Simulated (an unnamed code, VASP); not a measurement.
# Cross-check of H9C7N2 (amorphous polyacrylonitrile at 400 K) between VASP and the unnamed code

Wanted: the spread between two codes on one cell, functional and k mesh. The cell is taken from a series of runs on this material, whose earlier steps may have relaxed, scaled, displaced or heated it; both programs get it as it stands.

Method: plane waves, with VASP 6.6.1 beside it; PBE, in the unnamed code.

## 1. Starting point

The cell holds 108 atoms: 42 C, 12 N and 54 H. Cell: a = 10.456 Å, b = 10.456 Å, c = 10.456 Å, α = 90.0°, β = 90.0°, γ = 90.0°. As first built, before any earlier steps moved the atoms or strained the cell (in the runner's words): 3 polyacrylonitrile chains of 4 units placed at random, at 1.06 g/cm^3; overlaps pushed apart, then 20 ps at 800 K with MMFF94 bonds, angles, torsions, charges and radii (Halgren, J. Comput. Chem. 17, 490 (1996)) in harmonic and 12-6 forms; charges of ions scaled by 0.8. Snapshot after 30 ps at 400 K and fixed volume.

## 2. The unnamed code: single point, PBE

The unnamed code runs on its default PAW (the set named soft_2) files.

With cell and atoms fixed, the geometry can't cause a difference; cores, projectors, grids and the points listed under the comparison can.

The input, input.yaml:

```yaml
crystal:
  lattice:
    - [10.45608, 0.0, 0.0]
    - [0.0, 10.45608, 0.0]
    - [0.0, 0.0, 10.45608]
  atoms:
    - { symbol: C, position: [0.11225, 0.51559, 0.83684] }
    - { symbol: C, position: [0.2178, 0.55469, 0.92445] }
    - { symbol: C, position: [0.32797, 0.46039, 0.93164] }
    - { symbol: C, position: [0.28277, 0.34061, 0.97703] }
    - { symbol: "N", position: [0.24898, 0.24434, 0.02336] }
    - { symbol: C, position: [0.40035, 0.43115, 0.80878] }
    - { symbol: C, position: [0.47513, 0.53958, 0.73738] }
    - { symbol: C, position: [0.53666, 0.63106, 0.82609] }
    - { symbol: "N", position: [0.57249, 0.70559, 0.90185] }
    - { symbol: C, position: [0.57701, 0.48824, 0.65476] }
    - { symbol: C, position: [0.52088, 0.40576, 0.54784] }
    - { symbol: C, position: [0.61963, 0.36806, 0.45985] }
    - { symbol: "N", position: [0.68992, 0.33965, 0.38089] }
    - { symbol: C, position: [0.41225, 0.46885, 0.46114] }
    - { symbol: C, position: [0.46276, 0.58345, 0.38142] }
    - { symbol: C, position: [0.36677, 0.68559, 0.40071] }
    - { symbol: "N", position: [0.29622, 0.76952, 0.41782] }
    - { symbol: C, position: [0.48097, 0.54761, 0.23918] }
    - { symbol: H, position: [0.07166, 0.4211, 0.86243] }
    - { symbol: H, position: [0.02737, 0.58077, 0.8297] }
    - { symbol: H, position: [0.15584, 0.51148, 0.74157] }
    - { symbol: H, position: [0.25371, 0.65312, 0.89814] }
    - { symbol: H, position: [0.18456, 0.56181, 0.02276] }
    - { symbol: H, position: [0.4041, 0.50141, 0.98809] }
    - { symbol: H, position: [0.33448, 0.40704, 0.73655] }
    - { symbol: H, position: [0.45593, 0.343, 0.82453] }
    - { symbol: H, position: [0.40894, 0.59184, 0.67807] }
    - { symbol: H, position: [0.63646, 0.56617, 0.6208] }
    - { symbol: H, position: [0.63408, 0.42266, 0.71388] }
    - { symbol: H, position: [0.47189, 0.33029, 0.59804] }
    - { symbol: H, position: [0.32822, 0.4895, 0.52334] }
    - { symbol: H, position: [0.37641, 0.4046, 0.38834] }
    - { symbol: H, position: [0.55001, 0.61091, 0.42443] }
    - { symbol: H, position: [0.39632, 0.51076, 0.19972] }
    - { symbol: H, position: [0.54483, 0.46861, 0.23461] }
    - { symbol: H, position: [0.5166, 0.63337, 0.18164] }
    - { symbol: C, position: [0.98546, 0.31433, 0.49329] }
    - { symbol: C, position: [0.05642, 0.21552, 0.415] }
    - { symbol: C, position: [0.08476, 0.26348, 0.27623] }
    - { symbol: C, position: [0.13145, 0.39192, 0.29084] }
    - { symbol: "N", position: [0.16131, 0.49918, 0.29185] }
    - { symbol: C, position: [0.97626, 0.23795, 0.17648] }
    - { symbol: C, position: [0.93358, 0.0934, 0.15179] }
    - { symbol: C, position: [0.0393, 0.01535, 0.10261] }
    - { symbol: "N", position: [0.11181, 0.94588, 0.05473] }
    - { symbol: C, position: [0.82502, 0.08435, 0.05405] }
    - { symbol: C, position: [0.69629, 0.13667, 0.10693] }
    - { symbol: C, position: [0.66135, 0.25896, 0.06001] }
    - { symbol: "N", position: [0.61336, 0.34402, 0.00751] }
    - { symbol: C, position: [0.60932, 0.02602, 0.11147] }
    - { symbol: C, position: [0.46912, 0.0489, 0.16125] }
    - { symbol: C, position: [0.46227, 0.09525, 0.29298] }
    - { symbol: "N", position: [0.46326, 0.14786, 0.3918] }
    - { symbol: C, position: [0.40472, 0.92075, 0.1531] }
    - { symbol: H, position: [0.93013, 0.37821, 0.43056] }
    - { symbol: H, position: [0.04125, 0.3698, 0.55965] }
    - { symbol: H, position: [0.90531, 0.27762, 0.56067] }
    - { symbol: H, position: [0.00115, 0.131, 0.40452] }
    - { symbol: H, position: [0.15467, 0.20074, 0.45752] }
    - { symbol: H, position: [0.1641, 0.21013, 0.25178] }
    - { symbol: H, position: [0.89802, 0.29202, 0.21588] }
    - { symbol: H, position: [0.00093, 0.293, 0.09013] }
    - { symbol: H, position: [0.88263, 0.05348, 0.24321] }
    - { symbol: H, position: [0.812, 0.9833, 0.03045] }
    - { symbol: H, position: [0.84388, 0.13759, 0.9616] }
    - { symbol: H, position: [0.71626, 0.15716, 0.20461] }
    - { symbol: H, position: [0.60716, 0.97516, 0.02227] }
    - { symbol: H, position: [0.65018, 0.94892, 0.17721] }
    - { symbol: H, position: [0.42769, 0.11876, 0.09629] }
    - { symbol: H, position: [0.31244, 0.90518, 0.20434] }
    - { symbol: H, position: [0.47247, 0.84236, 0.18099] }
    - { symbol: H, position: [0.38018, 0.91674, 0.048] }
    - { symbol: C, position: [0.67505, 0.12788, 0.71734] }
    - { symbol: C, position: [0.57902, 0.02787, 0.75921] }
    - { symbol: C, position: [0.47752, 0.00585, 0.6537] }
    - { symbol: C, position: [0.55284, 0.93207, 0.55775] }
    - { symbol: "N", position: [0.6042, 0.88405, 0.4743] }
    - { symbol: C, position: [0.36819, 0.926, 0.70813] }
    - { symbol: C, position: [0.23577, 0.95986, 0.64762] }
    - { symbol: C, position: [0.2084, 0.09599, 0.68171] }
    - { symbol: "N", position: [0.17902, 0.20183, 0.70373] }
    - { symbol: C, position: [0.13286, 0.87687, 0.69788] }
    - { symbol: C, position: [0.99483, 0.90289, 0.66329] }
    - { symbol: C, position: [0.90491, 0.85518, 0.75914] }
    - { symbol: "N", position: [0.81772, 0.81414, 0.8157] }
    - { symbol: C, position: [0.96658, 0.86165, 0.52481] }
    - { symbol: C, position: [0.98407, 0.72565, 0.47593] }
    - { symbol: C, position: [0.91673, 0.63196, 0.55923] }
    - { symbol: "N", position: [0.86395, 0.55214, 0.61302] }
    - { symbol: C, position: [0.93668, 0.72447, 0.33608] }
    - { symbol: H, position: [0.73668, 0.08294, 0.65077] }
    - { symbol: H, position: [0.71421, 0.15941, 0.80454] }
    - { symbol: H, position: [0.61851, 0.20791, 0.67965] }
    - { symbol: H, position: [0.6117, 0.93145, 0.79951] }
    - { symbol: H, position: [0.53537, 0.08276, 0.84253] }
    - { symbol: H, position: [0.44552, 0.09402, 0.62323] }
    - { symbol: H, position: [0.35966, 0.93592, 0.80998] }
    - { symbol: H, position: [0.38044, 0.82995, 0.68111] }
    - { symbol: H, position: [0.24853, 0.95387, 0.54519] }
    - { symbol: H, position: [0.1433, 0.87246, 0.80532] }
    - { symbol: H, position: [0.15642, 0.78231, 0.6691] }
    - { symbol: H, position: [0.97342, 0.01141, 0.66771] }
    - { symbol: H, position: [0.01696, 0.9248, 0.46353] }
    - { symbol: H, position: [0.86535, 0.88833, 0.51086] }
    - { symbol: H, position: [0.07981, 0.70058, 0.49545] }
    - { symbol: H, position: [0.92868, 0.63201, 0.28302] }
    - { symbol: H, position: [0.8407, 0.74971, 0.33844] }
    - { symbol: H, position: [0.98455, 0.77909, 0.26886] }
kpoints:
  mp_grid: { grid: [1, 1, 1] }
hamiltonian:
  xc: pbe
scf:
  occupations: { method: fermi_dirac, width: 0.05 }
output:
  forces: true
  eigenvalues: true
  populations: true
  stress: true
```

Run with:

```sh
$ dft run input.yaml --threads 8 --pin off --max-ram 15872MiB --backend cpu --events-out ev --progress --plain --runs-dir out
```

Numbers of over 12 decimals in the logs are rounded to 6 here.

What it wrote:

```text
Engine: dft, aarch64-unknown-linux-gnu
Pseudopotentials: kind: paw
Pseudopotential: C, paw, valence charge 4, recommended cutoff 420 eV (normal), C.paw
Pseudopotential: N, paw, valence charge 5, recommended cutoff 420 eV (normal), N.paw
Pseudopotential: H, paw, valence charge 1, recommended cutoff 420 eV (normal), H.paw
Functional definition: PBE
  parameter kappa = 0.804
  parameter beta = 0.066725
  exchange = pbe_x(kappa = kappa, mu = beta*pi^2/3)
  correlation = pbe_c(beta = beta)
Crystal: 108 atoms, lattice volume = 1143.159 Å³
Basis set: ecut = 420 eV, 22335 PW (Γ), exchange–correlation on 144×144×144 points (8 copies of the dense FFT grid, shifted against one another)
Bands: 249, of which v1, the nominal top of the filled ones, is band 141 counted from 1 (140 counted from 0)
Symmetry: 1 space group operations
Space group: P1 (ITA 1), of the structure as read, at distance tolerance 1.0e-4 Å
k-points: 1
Non-local potential: C, projectors of the file, l = 0: 2, l = 1: 2, l = 2: 1
Non-local potential: N, projectors of the file, l = 0: 2, l = 1: 2, l = 2: 1
Non-local potential: H, projectors of the file, l = 0: 2, l = 1: 1
PAW form: soft (Blöchl's): semilocal exchange-correlation on the pseudo side does not see the compensation charge
PAW one-centre angular grid: C, 110 points (default); XC on 64 Gauss nodes
PAW one-centre angular grid: N, 110 points (default); XC on 64 Gauss nodes
PAW one-centre angular grid: H, 110 points (default); XC on 64 Gauss nodes
Initial density: superposition of atomic densities (neutral atoms: chi_scale 0, normalization atom), corrected by the library's trained network
Initial wavefunctions: pseudopotential atomic-orbital guess
Functional: x = pbe(κ = 0.804, μ = 0.219515), c = pbe(β = 0.066725)
SCF iter   1: F=—  HF=-15999.641521 eV  |F-HF|=—  |Δ(HF+E_count)|=         —  Δρ=5.01e-3  dr2=4.53e-1  ethr=1.77e-3  ⟨swp⟩=6.0  Hψ=1152  notcnv=0  defer=33
preconditioner: auto → Resta (q_TF=auto, 2.161 Å⁻¹)  ε∞=2.5  [insulator: Δε(μ)=5.932 eV  Ē_g=15.024 eV  σ=0.050 eV  W_gap=1.00  n_scr=178 (ndim 8)  ℏωp=18.4 eV  f_vac=0.200  D(μ)=0.00/eV (n_scr^D=0)  ε∞_Penn≈2.5]
SCF iter   2: F=—  HF=-15999.601502 eV  |F-HF|=—  |Δ(HF+E_count)|=   4.00e-2  Δρ=2.84e-3  dr2=1.06e-1  ethr=1.61e-4  ⟨swp⟩=2.0  Hψ=335  notcnv=0  defer=103
SCF iter   3: F=—  HF=-15999.598889 eV  |F-HF|=—  |Δ(HF+E_count)|=   2.61e-3  Δρ=1.49e-3  dr2=3.37e-2  ethr=3.75e-5  ⟨swp⟩=2.0  Hψ=288  notcnv=0  defer=103
SCF iter   4: F=—  HF=-15999.599588 eV  |F-HF|=—  |Δ(HF+E_count)|=   6.99e-4  Δρ=4.67e-4  dr2=3.48e-3  ethr=1.19e-5  ⟨swp⟩=2.0  Hψ=280  notcnv=0  defer=103
SCF iter   5: F=—  HF=-15999.600095 eV  |F-HF|=—  |Δ(HF+E_count)|=   5.07e-4  Δρ=2.05e-4  dr2=5.95e-4  ethr=1.24e-6  ⟨swp⟩=2.0  Hψ=283  notcnv=0  defer=103
SCF iter   6: F=—  HF=-15999.600195 eV  |F-HF|=—  |Δ(HF+E_count)|=   9.93e-5  Δρ=1.53e-4  dr2=3.26e-4  ethr=2.11e-7  ⟨swp⟩=2.0  Hψ=286  notcnv=0  defer=103
SCF iter   7: F=—  HF=-15999.600183 eV  |F-HF|=—  |Δ(HF+E_count)|=   1.19e-5  Δρ=3.07e-5  dr2=1.05e-5  ethr=1.16e-7  ⟨swp⟩=2.0  Hψ=285  notcnv=0  defer=103
SCF iter   8: F=—  HF=-15999.601259 eV  |F-HF|=—  |Δ(HF+E_count)|=   1.08e-3  Δρ=1.24e-5  dr2=1.96e-6  ethr=3.74e-9  ⟨swp⟩=2.0  Hψ=390  notcnv=0  defer=103
SCF iter   9: F=—  HF=-15999.601260 eV  |F-HF|=—  |Δ(HF+E_count)|=   2.95e-7  Δρ=7.66e-6  dr2=7.73e-7  ethr=6.94e-10  ⟨swp⟩=2.0  Hψ=287  notcnv=0  defer=103
SCF iter  10: F=-15999.601260 eV  HF=-15999.601260 eV  |F-HF|=1.53e-8  |Δ(HF+E_count)|=   2.56e-8  Δρ=1.75e-6  dr2=4.10e-8  ethr=3.55e-11  ⟨swp⟩=14.0  Hψ=1594  notcnv=0
SCF 1 converged in 10 iterations: F = -15999.601260 eV  dr2 = 4.10e-8
  greatest PAW one-centre occupation: 0.845 electrons in one spin orbital (limit 2), on the N atom at site 88 (counted from 0), in its partial waves of l = 0
SCF converged after 10 iterations
Free energy (F): -15999.601260 eV
Harris-Foulkes:  -15999.601260 eV  (|F-HF|=1.53e-8)
Internal energy: -15999.601260 eV  (E = F + TS)
E sigma→0 (E₀):  -15999.601260 eV
Fermi energy:    0.940595 eV
--- Per-component energies (eV) ---
  E_band       = -2061.363018
  E_kinetic    = 6094.029092
  E_local      = -18247.248914  (includes V_loc(G=0)·N_el)
  E_nonlocal   = 1814.925499
  E_hartree    = 6420.633212
  E_xc         = -3203.310287
  E_vxc        = -4008.648677  (∫ρ·V_xc dr)
  E_paw        = -5732.020154  (= ΣΔE_a)
  E_vpaw       = -555.612060  (= ΣTr[D̂ρ^β])
  E_aug_tail   = -0.073313  (compensation charges beyond the density's cutoff)
  E_ewald      = -3146.536394
  E_smearing   = -0.000000  (= −TS)
  E_closure    = 0.000000  (closes the sum)
  Σ components = -15999.601260   (vs F -15999.601260, Δ=0.00e0)
--- Forces (eV/Å), atoms counted from 1 ---
  atom   1  C     -1.01027598    -0.05273760    -0.66905917
  atom   2  C      0.01401523     1.55852191     0.51559743
  atom   3  C      0.69270915     0.84832442    -1.39869188
[...]
atom  42  C      0.35461169     0.54929560     0.47406673
  atom  43  C     -0.12337304     1.19863688     0.96163621
  atom  44  C     -0.32028766    -0.36457385     0.37884123
  atom  45  N     -0.07459034     0.17893904     0.05855990
  atom  46  C     -0.01199115     1.09095659    -1.47101047
  atom  47  C      2.37498065    -0.44478678     1.00404030
  atom  48  C     -1.30903735    -0.25273142    -1.37977357
  atom  49  N      0.17508526     0.75727003     0.04290462
  atom  50  C     -1.68174163    -1.48233379     1.69221171
  atom  51  C      1.16773193    -0.41156844     0.50911078
  atom  52  C      0.57849379     1.44312289     0.23818175
  atom  53  N     -0.43889731    -0.68057456    -0.76985838
  atom  54  C     -1.08783838    -1.24662453    -1.46988077
  atom  55  H      0.19173996     0.08735651     0.13277050
  atom  56  H      0.69511474     0.36124007    -0.00464750
  atom  57  H      1.22069737    -0.01298383    -1.06609657
  atom  58  H     -0.28512490    -1.25271896     0.16953218
  atom  59  H     -1.11012758    -0.43693519    -0.22271003
  atom  60  H      2.08802386    -1.38046233    -1.11652230
  atom  61  H     -1.08378158     0.01186000     0.17828420
  atom  62  H      0.05666021    -0.70047412    -0.27815826
[...]
atom 101  H      0.19398287    -1.29925213    -0.42735346
  atom 102  H      0.55700678    -1.17988439    -0.20688016
  atom 103  H      0.93648118     0.67508590    -0.75112697
  atom 104  H      0.00604387    -0.14140856    -0.21303447
  atom 105  H      1.79688133    -0.41282656    -0.67506784
  atom 106  H      0.56703921    -0.04869735     0.95415648
  atom 107  H     -2.16702325     1.08562167     0.09568455
  atom 108  H      1.50812956     1.76801584    -0.94889513
  max |Σ_I F_I| component: 4.49e-5 eV/Å
--- Stress (GPa, compression-positive) ---
        4.020313       0.105641       0.108292
        0.105640       2.508351       0.412615
        0.108292       0.412615       1.853145
  P = ⅓ Tr σ = 2.7939 GPa (27.939 kbar)
--- Band table (eV) ---
  k-point 0: bands = [... 137 lower, -2.1802, -2.0947, -2.0639, -2.0366, 3.8854, 4.0649, 4.1113, 4.1763, ... 104 higher]
--- Löwdin populations: 108 sites ---
  site symbol       q [e]
     0      C      4.4461
     1      C      4.2524
     2      C      4.1352
     3      C      3.7806
     4      N      5.2213
     5      C      4.2650
     6      C      4.1273
     7      C      3.8157
     8      N      5.1810
     9      C      4.2465
    10      C      4.1426
    11      C      3.7799
    12      N      5.2053
    13      C      4.2516
    14      C      4.1316
    15      C      3.7765
    16      N      5.2354
    17      C      4.4491
    18      H      0.8080
    19      H      0.7971
    20      H      0.8357
    21      H      0.8270
    22      H      0.7928
    23      H      0.7658
[...]
100      H      0.8055
   101      H      0.7892
   102      H      0.8003
   103      H      0.8050
   104      H      0.7653
   105      H      0.7869
   106      H      0.7787
   107      H      0.7691
  spilling = 0.012444 (of n_electrons = 282.000000)
```

Run time: 4.8 s. Hardware: 8 threads of Arm Neoverse V2, shared host; peak memory 1.2 GiB.

The run ends at a pressure of 2.79 GPa, with forces up to 4.3 eV/Å.

## 3. VASP: single point, PBE

The same cell, functional, mesh and smearing now go to VASP, with its own data sets.

Lines of VASP's logs that name or quote its potential files are left out.

The input, INCAR:

```
SYSTEM = H9C7N2
PREC = Accurate
ENCUT = 600
EDIFF = 1E-06
NELM = 120
ISMEAR = -1
SIGMA = 0.05
LREAL = Auto
ALGO = Normal
GGA = PE
NBANDS = 216
LORBIT = 11
LWAVE = .FALSE.
LCHARG = .FALSE.
ISIF = 2
LASPH = .TRUE.
GGA_COMPAT = .FALSE.
EFERMI = MIDGAP
NCORE = 2
```

The input, POSCAR:

```
H9C7N2
1.0
   10.4560800000      0.0000000000      0.0000000000
    0.0000000000     10.4560800000      0.0000000000
    0.0000000000      0.0000000000     10.4560800000
C N H
42 12 54
Direct
    0.1122500000      0.5155900000      0.8368400000
    0.2178000000      0.5546900000      0.9244500000
    0.3279700000      0.4603900000      0.9316400000
    0.2827700000      0.3406100000      0.9770300000
    0.4003500000      0.4311500000      0.8087800000
    0.4751300000      0.5395800000      0.7373800000
    0.5366600000      0.6310600000      0.8260900000
    0.5770100000      0.4882400000      0.6547600000
    0.5208800000      0.4057600000      0.5478400000
    0.6196300000      0.3680600000      0.4598500000
    0.4122500000      0.4688500000      0.4611400000
    0.4627600000      0.5834500000      0.3814200000
    0.3667700000      0.6855900000      0.4007100000
    0.4809700000      0.5476100000      0.2391800000
    0.9854600000      0.3143300000      0.4932900000
    0.0564200000      0.2155200000      0.4150000000
    0.0847600000      0.2634800000      0.2762300000
    0.1314500000      0.3919200000      0.2908400000
    0.9762600000      0.2379500000      0.1764800000
    0.9335800000      0.0934000000      0.1517900000
    0.0393000000      0.0153500000      0.1026100000
    0.8250200000      0.0843500000      0.0540500000
    0.6962900000      0.1366700000      0.1069300000
    0.6613500000      0.2589600000      0.0600100000
    0.6093200000      0.0260200000      0.1114700000
    0.4691200000      0.0489000000      0.1612500000
    0.4622700000      0.0952500000      0.2929800000
    0.4047200000      0.9207500000      0.1531000000
    0.6750500000      0.1278800000      0.7173400000
    0.5790200000      0.0278700000      0.7592100000
[... 72 atom lines left out ...]
    0.0169600000      0.9248000000      0.4635300000
    0.8653500000      0.8883300000      0.5108600000
    0.0798100000      0.7005800000      0.4954500000
    0.9286800000      0.6320100000      0.2830200000
    0.8407000000      0.7497100000      0.3384400000
    0.9845500000      0.7790900000      0.2688600000
```

The input, KPOINTS:

```
Automatic mesh
0
Gamma
1 1 1
0 0 0
```

Potentials, in the order of the species: C, N and H (PBE family, release 64).

Run with:

```sh
$ mpirun -np 8 vasp_gam
```

What it wrote:

```text
[banner, memory and clock lines left out]
running    8 mpi-ranks, on    1 nodes
[...]
LDA part: xc-table for (Slater+PW92), standard interpolation
 POSCAR, INCAR and KPOINTS ok, starting setup
[...]
entering main loop
       N       E                     dE             d eps       ncg     rms          rms(c)
DAV:   1     0.209809438926E+04    0.20981E+04   -0.15652E+05   440   0.135E+03
DAV:   2    -0.464964153359E+03   -0.25631E+04   -0.24297E+04   560   0.296E+02
DAV:   3    -0.720418134709E+03   -0.25545E+03   -0.25285E+03   536   0.945E+01
DAV:   4    -0.727082702960E+03   -0.66646E+01   -0.66368E+01   552   0.173E+01
[...]
DAV:  17    -0.665484121475E+03    0.89875E-05   -0.38751E-05   528   0.193E-02    0.867E-03
DAV:  18    -0.665484121712E+03   -0.23689E-06   -0.13024E-05   496   0.908E-03    0.400E-03
DAV:  19    -0.665484121603E+03    0.10897E-06   -0.12940E-06   376   0.405E-03
   1 F= -.66548412E+03 E0= -.66548412E+03  d E =0.000000E+00
```

Parts of OUTCAR (step 3):

```text
  FREE ENERGIE OF THE ION-ELECTRON SYSTEM (eV)
  ---------------------------------------------------
  free  energy   TOTEN  =      -665.4841216033 eV

  energy  without entropy=     -665.4841216033  energy(sigma->0) =     -665.48412160
```

The run ends at a pressure of 2.92 GPa, with forces up to 4.3 eV/Å.

## 4. Comparison

Known differences besides the potentials themselves: the cutoff is 420 eV in the unnamed code and 600 eV in VASP (PREC = Accurate, projectors in real space). Total energies have different zeros and are not compared.

The two programs side by side:

| quantity | unnamed code | VASP | difference |
| --- | --- | --- | --- |
| pressure (GPa) | 2.79 | 2.92 | -0.13 |
| gap on the k mesh (eV) | 5.922 | 5.925 | -0.003 |

Forces on 8 of the 108 atoms, those with the largest forces and the largest differences (eV/Å; atoms numbered as in POSCAR):

| atom | unnamed code x, y, z | VASP x, y, z |
| --- | --- | --- |
| C10 | -1.032, -0.424, 1.180 | -1.347, -0.296, 1.527 |
| C25 | -1.682, -1.482, 1.692 | -1.692, -1.489, 1.691 |
| C31 | 2.089, -3.273, 1.861 | 2.094, -3.268, 1.833 |
| C32 | -2.474, 2.140, 1.279 | -2.721, 2.373, 1.682 |
| C41 | 0.422, 1.380, -1.801 | 0.655, 1.729, -2.038 |
| C42 | 0.039, -3.050, 0.650 | 0.042, -3.039, 0.652 |
| N51 | 1.554, -1.413, -1.623 | 1.799, -1.642, -2.021 |
| H78 | 2.088, -1.380, -1.117 | 2.098, -1.387, -1.121 |

The forces differ by 110 meV/Å r.m.s., which is 11.4 % of the r.m.s. force of 0.964 eV/Å (both taken over all components). A gap on the mesh is an upper bound, since the band edges may lie between its points.

## 5. Results

- r.m.s. force difference (single point, PBE): 11 % of the r.m.s. force

What this shows: The r.m.s. force difference is 11 % of the r.m.s. force (single point, PBE), beyond the 3 % picked in this series as the mark of a large difference. What causes the difference of the single point, PBE pair stays open here. Such differences can come from data sets, numerical settings and the points named under the comparisons, not from the functional's error against experiment.

[Lines on the potential files, build, host, timing and source positions are cut from VASP's logs without a mark.]

[Logs are printed without paths, hosts, clocks, repeated set-up lines and the standing remarks that a program may print on its own settings, such as how far it seeks lower states.]

[Hosts, paths, dates, database ids (printed as entryN), source tags and the programs' standing remarks are cut or masked in the printed files.]

[VASP runs that did not converge can be left out without a line of their own.]

[The MMFF94 radii named for the starting cell were scaled by 0.96; in molecules described by MMFF94, hydrogen bound to N, O or S took a small fixed 12-6 site in their place.]
